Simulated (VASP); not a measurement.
# Mo4N in VASP: a series of runs, part 2 of 2

VASP 6.6.1. The steps go on from the part before.

## (5) Single point, PBEsol

Input file INCAR:

```
SYSTEM = Mo4N
PREC     = Accurate       ! precision mode
ENCUT    = 520            ! plane-wave cutoff, eV
EDIFF    = 1E-6           ! SCF threshold, eV
ISMEAR   = 0              ! smearing method
SIGMA    = 0.1            ! smearing width, eV
LREAL    = .FALSE.        ! projectors in reciprocal space
LASPH    = .TRUE.         ! aspherical terms in the spheres
NELM     = 60             ! most SCF steps
ALGO     = Normal         ! electronic algorithm
ISIF     = 2              ! what is computed and relaxed
LWAVE    = .FALSE.        ! write WAVECAR
LCHARG   = .FALSE.        ! write CHGCAR
LDIPOL   = .TRUE.       
IDIPOL   = 3            
DIPOL    = 0.5 0.5 0.494
GGA      = PS             ! functional
NBANDS   = 38             ! bands
```

Input file KPOINTS:

```
regular mesh
0
G
  11 11 1
  0 0 0
```

Input file POSCAR:

```
Mo4N
1.0
    2.7100592319      0.0000000000      0.0000000000
   -0.9033530773      2.5550683471      0.0000000000
    0.0000000000      0.0000000000     25.6382622909
Mo N
4 1
Direct
    0.5000000000      0.5000000000      0.3315357299
    0.0000000000      0.0000000000      0.4178424410
    0.5000000000      0.5000000000      0.5041718993
    0.0000000000      0.0000000000      0.5867100328
    0.5000000000      0.5000000000      0.6276985041
```

Potentials or basis: VASP PAW PBE potentials, release 64 (Mo_sv, N).

Launch:

```sh
cat potpaw_PBE.64/Mo_sv/POTCAR potpaw_PBE.64/N/POTCAR > POTCAR
mpirun -np 1 vasp_std > vasp.out
```

OUTCAR:

```text
SYSTEM = Mo4N
   PREC = Accurate
   ENCUT = 520
   EDIFF = 1E-6
   ISMEAR = 0
   LREAL = .FALSE.
   LASPH = .TRUE.
   NELM = 60
   ISIF = 2
   GGA = PS

 ion  position               nearest neighbor table
   1  0.500  0.500  0.332-   2 2.71   2 2.71   2 3.13   2 3.13
   2  0.000  0.000  0.418-   1 2.71   1 2.71   3 2.71   3 2.71   1 3.13   1 3.13   3 3.13   3 3.13

   3  0.500  0.500  0.504-   4 2.63   4 2.63   2 2.71   2 2.71   4 3.06   4 3.06   2 3.13   2 3.13

   4  0.000  0.000  0.587-   5 1.88   5 1.88   5 2.45   5 2.45   3 2.63   3 2.63   3 3.06   3 3.06

   5  0.500  0.500  0.628-   4 1.88   4 1.88   4 2.45   4 2.45

  LATTYP: Found a base centered orthorhombic cell.
 ALAT       =     3.1293068541
 B/A-ratio  =     1.4142135624
 C/A-ratio  =     8.1929524607

  Lattice vectors:

 A1 = (   2.7100592319,   0.0000000000,   0.0000000000)
 A2 = (  -0.9033530773,   2.5550683471,   0.0000000000)
 A3 = (   0.0000000000,   0.0000000000,  25.6382622909)

Analysis of symmetry for initial positions (statically):
=====================================================================
 Subroutine PRICEL returns:
 Original cell was already a primitive cell.

 Routine SETGRP: Setting up the symmetry group for a
 base centered orthorhombic supercell.

 Subroutine GETGRP returns: Found  4 space group operations
 (whereof  4 operations were pure point group operations)
 out of a pool of  8 trial point group operations.

The static configuration has the point symmetry C_2v.

Analysis of symmetry for dynamics (positions and initial velocities):
=====================================================================
 Subroutine PRICEL returns:
 Original cell was already a primitive cell.

 Routine SETGRP: Setting up the symmetry group for a
 base centered orthorhombic supercell.

 Subroutine GETGRP returns: Found  4 space group operations
 (whereof  4 operations were pure point group operations)
[... 134 lines left out ...]
   LHFCALC =     F    Hartree Fock is set to
   AEXX    =    0.0000 exact exchange contribution
   IVDW    =     0    specifies the selected vdW correction
   LEPSILON=     F    determine dielectric tensor
   LRPA    =     F    only Hartree local field effects (RPA)
 non-spin polarized calculation
 Gauss-broadening in eV      SIGMA  =   0.10
  energy-cutoff  :      520.00
  volume of cell :      177.53
 maximum number of plane-waves:      4832
   NGX = 11   NGY = 11   NGZ = 95

 dipolmoment           0.000000      0.000000     -0.019174 electrons x Angstroem

 number of electron      60.9999989 magnetization

 dipolmoment           0.000000      0.000000      0.062651 electrons x Angstroem

 Free energy of the ion-electron system (eV)
  ---------------------------------------------------
  ext. energy  EPLUGINS =         0.00000000
  ---------------------------------------------------
  free energy    TOTEN  =       -53.24241378 eV

  energy without entropy =      -53.22228253  energy(sigma->0) =      -53.23234816

 E-fermi :   1.2613     XC(G=0):  -5.7933

 val. band max:        1.2330757317   @ k =  -0.3636   0.2727   0.0000
 cond. band min:       1.2830793995   @ k =  -0.4545   0.0909   0.0000
 fundamental gap:      0.0500036679
 Fermi energy:         1.2613226367

 k-point     1 :       0.0000    0.0000    0.0000
  band No.  band energies     occupation
      1     -60.2819      2.00000
      2     -59.8952      2.00000
      3     -59.6398      2.00000
      4     -59.5968      2.00000
      5     -34.7728      2.00000
      6     -34.3298      2.00000
[... 973 lines left out ...]
     37       2.2542      0.00000
     38       3.2077      0.00000

 [... further k-points ...]

------------------------ aborting loop because EDIFF is reached ----------------------------------------

 vacuum level on the upper side and lower side of the slab       (xc-potential included)         0.616        -0.947

  FORCE on cell =-STRESS in cart. coord.  units (eV):
  Direction    XX          YY          ZZ          XY          YZ          ZX
  --------------------------------------------------------------------------------------
  -------------------------------------------------------------------------------------
  Total        2.2191951      3.7123798      2.1996544      2.1116820      0.0000000      0.0000000
  in kB       20.0279353     33.5037248     19.8515825     19.0576443      0.0000000      0.0000000
  external PRESSURE =      24.4610809 kB  Pullay stress =       0.0000000 kB

 VOLUME and BASIS-vectors are now :
 -----------------------------------------------------------------------------
  energy-cutoff  :      520.00
  volume of cell :      177.53
      direct lattice vectors                 reciprocal lattice vectors
     2.710059232  0.000000000  0.000000000     0.368995625  0.130459654  0.000000000
    -0.903353077  2.555068347  0.000000000     0.000000000  0.391378963  0.000000000
     0.000000000  0.000000000 25.638262291     0.000000000  0.000000000  0.039004204

 POSITION                                       TOTAL-FORCE (eV/Angst)
 -----------------------------------------------------------------------------------
      0.90335      1.27753      8.50000        -0.000000      0.000000      0.768392
      0.00000      0.00000     10.71275         0.000000      0.000000     -0.698383
      0.90335      1.27753     12.92609         0.000000      0.000000     -1.980259
      0.00000      0.00000     15.04223         0.000000      0.000000      1.862022
      0.90335      1.27753     16.09310         0.000000      0.000000      0.048228
 -----------------------------------------------------------------------------------
    total drift:                                0.000000      0.000000     -0.000483

  FREE ENERGIE OF THE ION-ELECTRON SYSTEM (eV)
  ---------------------------------------------------
  free  energy   TOTEN  =       -53.2424137828 eV

  energy  without entropy=      -53.2222825326  energy(sigma->0) =      -53.23234816

 vacuum level on the upper side and lower side of the slab         7.460         5.931
```

stdout:

```text
POSCAR found type information on POSCAR MoN
 POSCAR found :  2 types and       5 ions
 scaLAPACK will be used
 -----------------------------------------------------------------------------
|                                                                             |
|                                                                             |
|     You enforced a specific xc type in the INCAR file but a different       |
|     I HOPE YOU KNOW WHAT YOU ARE DOING!                                     |
|                                                                             |
 -----------------------------------------------------------------------------

 LDA part: xc-table for (Slater+PW92), standard interpolation
 POSCAR, INCAR and KPOINTS ok, starting setup
 FFT: planning ... GRIDC
 FFT: planning ... GRID_SOFT
 FFT: planning ... GRID
 WAVECAR not read
 entering main loop
```

Run time: 4.9 min. Hardware: 1 thread of AMD EPYC 9R45 (Zen 5), shared host; peak memory 0.35 GiB.

What came out:

```yaml
Free_energy: -53.2424 eV
Largest_force: 1.980 eV/Å
Band_gap_on_the_k_mesh: zero (an odd number of electrons rules out a gap without spin polarisation)
```

Forces on the atoms (eV/Å):
```
Mo   0.000  0.000  0.768
Mo   0.000  0.000 -0.698
Mo   0.000  0.000 -1.980
Mo   0.000  0.000  1.862
N    0.000  0.000  0.048
```

Caveat: the PAW data sets were made with another functional, which shifts forces and pressure a little.

## (6) Single point, PBEsol

Input file INCAR:

```
SYSTEM = Mo4N
ALGO = Normal
DIPOL = 0.5 0.5 0.496
EDIFF = 1E-6
ENCUT = 520
GGA = PS
IDIPOL = 3
ISIF = 2
ISMEAR = 0
LASPH = .True.
LCHARG = .False.
LDIPOL = .True.
LREAL = .False.
LWAVE = .False.
NBANDS = 38
NELM = 100
PREC = Accurate
SIGMA = 0.1
```

Input file KPOINTS:

```
k-points
0
Gamma
  11 11 1
  0 0 0
```

Changes to POSCAR since step 5:

```diff
@@ -12,2 +12,2 @@
     0.0000000000      0.0000000000      0.5867100328
-    0.5000000000      0.5000000000      0.6276985041
+    0.5000000000      0.5000000000      0.6393997652
```

Potentials or basis: VASP PAW PBE potentials, release 64 (Mo_sv, N).

Launch:

```sh
cat potpaw_PBE.64/Mo_sv/POTCAR potpaw_PBE.64/N/POTCAR > POTCAR
mpirun -np 1 vasp_std > vasp.out
```

OUTCAR:

```text
SYSTEM = Mo4N
   EDIFF = 1E-6
   ENCUT = 520
   GGA = PS
   ISIF = 2
   ISMEAR = 0
   LASPH = .True.
   LREAL = .False.
   NELM = 100
   PREC = Accurate

 ion  position               nearest neighbor table
   1  0.500  0.500  0.332-   2 2.71   2 2.71   2 3.13   2 3.13
   2  0.000  0.000  0.418-   1 2.71   1 2.71   3 2.71   3 2.71   1 3.13   1 3.13   3 3.13   3 3.13

   3  0.500  0.500  0.504-   4 2.63   4 2.63   2 2.71   2 2.71   4 3.06   4 3.06   2 3.13   2 3.13

   4  0.000  0.000  0.587-   5 2.07   5 2.07   5 2.59   5 2.59   3 2.63   3 2.63   3 3.06   3 3.06

   5  0.500  0.500  0.639-   4 2.07   4 2.07   4 2.59   4 2.59

  LATTYP: Found a base centered orthorhombic cell.
 ALAT       =     3.1293068541
 B/A-ratio  =     1.4142135624
 C/A-ratio  =     8.1929524607

  Lattice vectors:

 A1 = (   2.7100592319,   0.0000000000,   0.0000000000)
 A2 = (  -0.9033530773,   2.5550683471,   0.0000000000)
 A3 = (   0.0000000000,   0.0000000000,  25.6382622909)

Analysis of symmetry for initial positions (statically):
=====================================================================
 Subroutine PRICEL returns:
 Original cell was already a primitive cell.

 Routine SETGRP: Setting up the symmetry group for a
 base centered orthorhombic supercell.

 Subroutine GETGRP returns: Found  4 space group operations
 (whereof  4 operations were pure point group operations)
 out of a pool of  8 trial point group operations.

The static configuration has the point symmetry C_2v.

Analysis of symmetry for dynamics (positions and initial velocities):
=====================================================================
 Subroutine PRICEL returns:
 Original cell was already a primitive cell.

 Routine SETGRP: Setting up the symmetry group for a
 base centered orthorhombic supercell.

 Subroutine GETGRP returns: Found  4 space group operations
 (whereof  4 operations were pure point group operations)
[... 134 lines left out ...]
   LHFCALC =     F    Hartree Fock is set to
   AEXX    =    0.0000 exact exchange contribution
   IVDW    =     0    specifies the selected vdW correction
   LEPSILON=     F    determine dielectric tensor
   LRPA    =     F    only Hartree local field effects (RPA)
 non-spin polarized calculation
 Gauss-broadening in eV      SIGMA  =   0.10
  energy-cutoff  :      520.00
  volume of cell :      177.53
 maximum number of plane-waves:      4832
   NGX = 11   NGY = 11   NGZ = 95

 dipolmoment           0.000000      0.000000     -0.240788 electrons x Angstroem

 number of electron      60.9999990 magnetization

 dipolmoment           0.000000      0.000000      0.088301 electrons x Angstroem

 Free energy of the ion-electron system (eV)
  ---------------------------------------------------
  ext. energy  EPLUGINS =         0.00000000
  ---------------------------------------------------
  free energy    TOTEN  =       -52.74638618 eV

  energy without entropy =      -52.73126502  energy(sigma->0) =      -52.73882560

 E-fermi :   1.0441     XC(G=0):  -5.8886

 val. band max:        0.9994534337   @ k =  -0.3636   0.3636   0.0000
 cond. band min:       1.0467160470   @ k =  -0.4545   0.0909   0.0000
 fundamental gap:      0.0472626132
 Fermi energy:         1.0440500517

 k-point     1 :       0.0000    0.0000    0.0000
  band No.  band energies     occupation
      1     -60.5377      2.00000
      2     -60.1204      2.00000
      3     -59.9014      2.00000
      4     -59.8296      2.00000
      5     -34.9750      2.00000
      6     -34.5471      2.00000
[... 973 lines left out ...]
     37       1.7792      0.00000
     38       2.7071      0.00000

 [... further k-points ...]

------------------------ aborting loop because EDIFF is reached ----------------------------------------

 vacuum level on the upper side and lower side of the slab       (xc-potential included)         0.930        -1.295

  FORCE on cell =-STRESS in cart. coord.  units (eV):
  Direction    XX          YY          ZZ          XY          YZ          ZX
  --------------------------------------------------------------------------------------
  -------------------------------------------------------------------------------------
  Total       -1.3408821     -2.0330793     -2.5716822     -0.9789146      0.0000000      0.0000000
  in kB      -12.1012795    -18.3482648    -23.2090837     -8.8345714      0.0000000      0.0000000
  external PRESSURE =     -17.8862093 kB  Pullay stress =       0.0000000 kB

 VOLUME and BASIS-vectors are now :
 -----------------------------------------------------------------------------
  energy-cutoff  :      520.00
  volume of cell :      177.53
      direct lattice vectors                 reciprocal lattice vectors
     2.710059232  0.000000000  0.000000000     0.368995625  0.130459654  0.000000000
    -0.903353077  2.555068347  0.000000000     0.000000000  0.391378963  0.000000000
     0.000000000  0.000000000 25.638262291     0.000000000  0.000000000  0.039004204

 POSITION                                       TOTAL-FORCE (eV/Angst)
 -----------------------------------------------------------------------------------
      0.90335      1.27753      8.50000         0.000000      0.000000      0.731565
      0.00000      0.00000     10.71275        -0.000000      0.000000     -0.750467
      0.90335      1.27753     12.92609         0.000000      0.000000     -1.457792
      0.00000      0.00000     15.04223         0.000000      0.000000      4.501118
      0.90335      1.27753     16.39310         0.000000      0.000000     -3.024424
 -----------------------------------------------------------------------------------
    total drift:                                0.000000      0.000000     -0.000374

  FREE ENERGIE OF THE ION-ELECTRON SYSTEM (eV)
  ---------------------------------------------------
  free  energy   TOTEN  =       -52.7463861787 eV

  energy  without entropy=      -52.7312650242  energy(sigma->0) =      -52.73882560

 vacuum level on the upper side and lower side of the slab         7.889         5.623
```

It took 4.7 min on 1 thread of AMD EPYC 9R45 (Zen 5), shared host; peak memory 0.35 GiB.

What came out:

```yaml
Free_energy: -52.7464 eV
Largest_force: 4.501 eV/Å
Band_gap_on_the_k_mesh: zero (an odd number of electrons rules out a gap without spin polarisation)
```

Forces in eV/Å, atoms in the order of the input:
```
Mo   0.000  0.000  0.732
Mo   0.000  0.000 -0.750
Mo   0.000  0.000 -1.458
Mo   0.000  0.000  4.501
N    0.000  0.000 -3.024
```

Caveat: the PAW data sets were made with another functional, which shifts forces and pressure a little.

## (7) The runs side by side

| cell | gap on the mesh (eV) | largest force (eV/Å) |
| --- | --- | --- |
| as given, atomic positions A | none | 1.41 |
| as given, atomic positions B | none | 0.63 |
| as given, atomic positions C | none | 1.77 |
| as given, atomic positions D | none | 1.98 |
| as given, atomic positions E | none | 4.50 |

Alike in all rows: task single point; level PBEsol; potentials or basis VASP PAW PBE potentials, release 64 (Mo_sv, N); no spin polarisation; k mesh 11 × 11 × 1; cutoff (eV) 520; smearing gaussian 0.1 eV.

Caveats: the PAW data sets were made with another functional, which shifts forces and pressure a little.

Total energies depend on the potentials used, so only differences within one code and one set of settings carry meaning.

The gap in the log of VASP goes by the Fermi energy; the results here count the filled bands.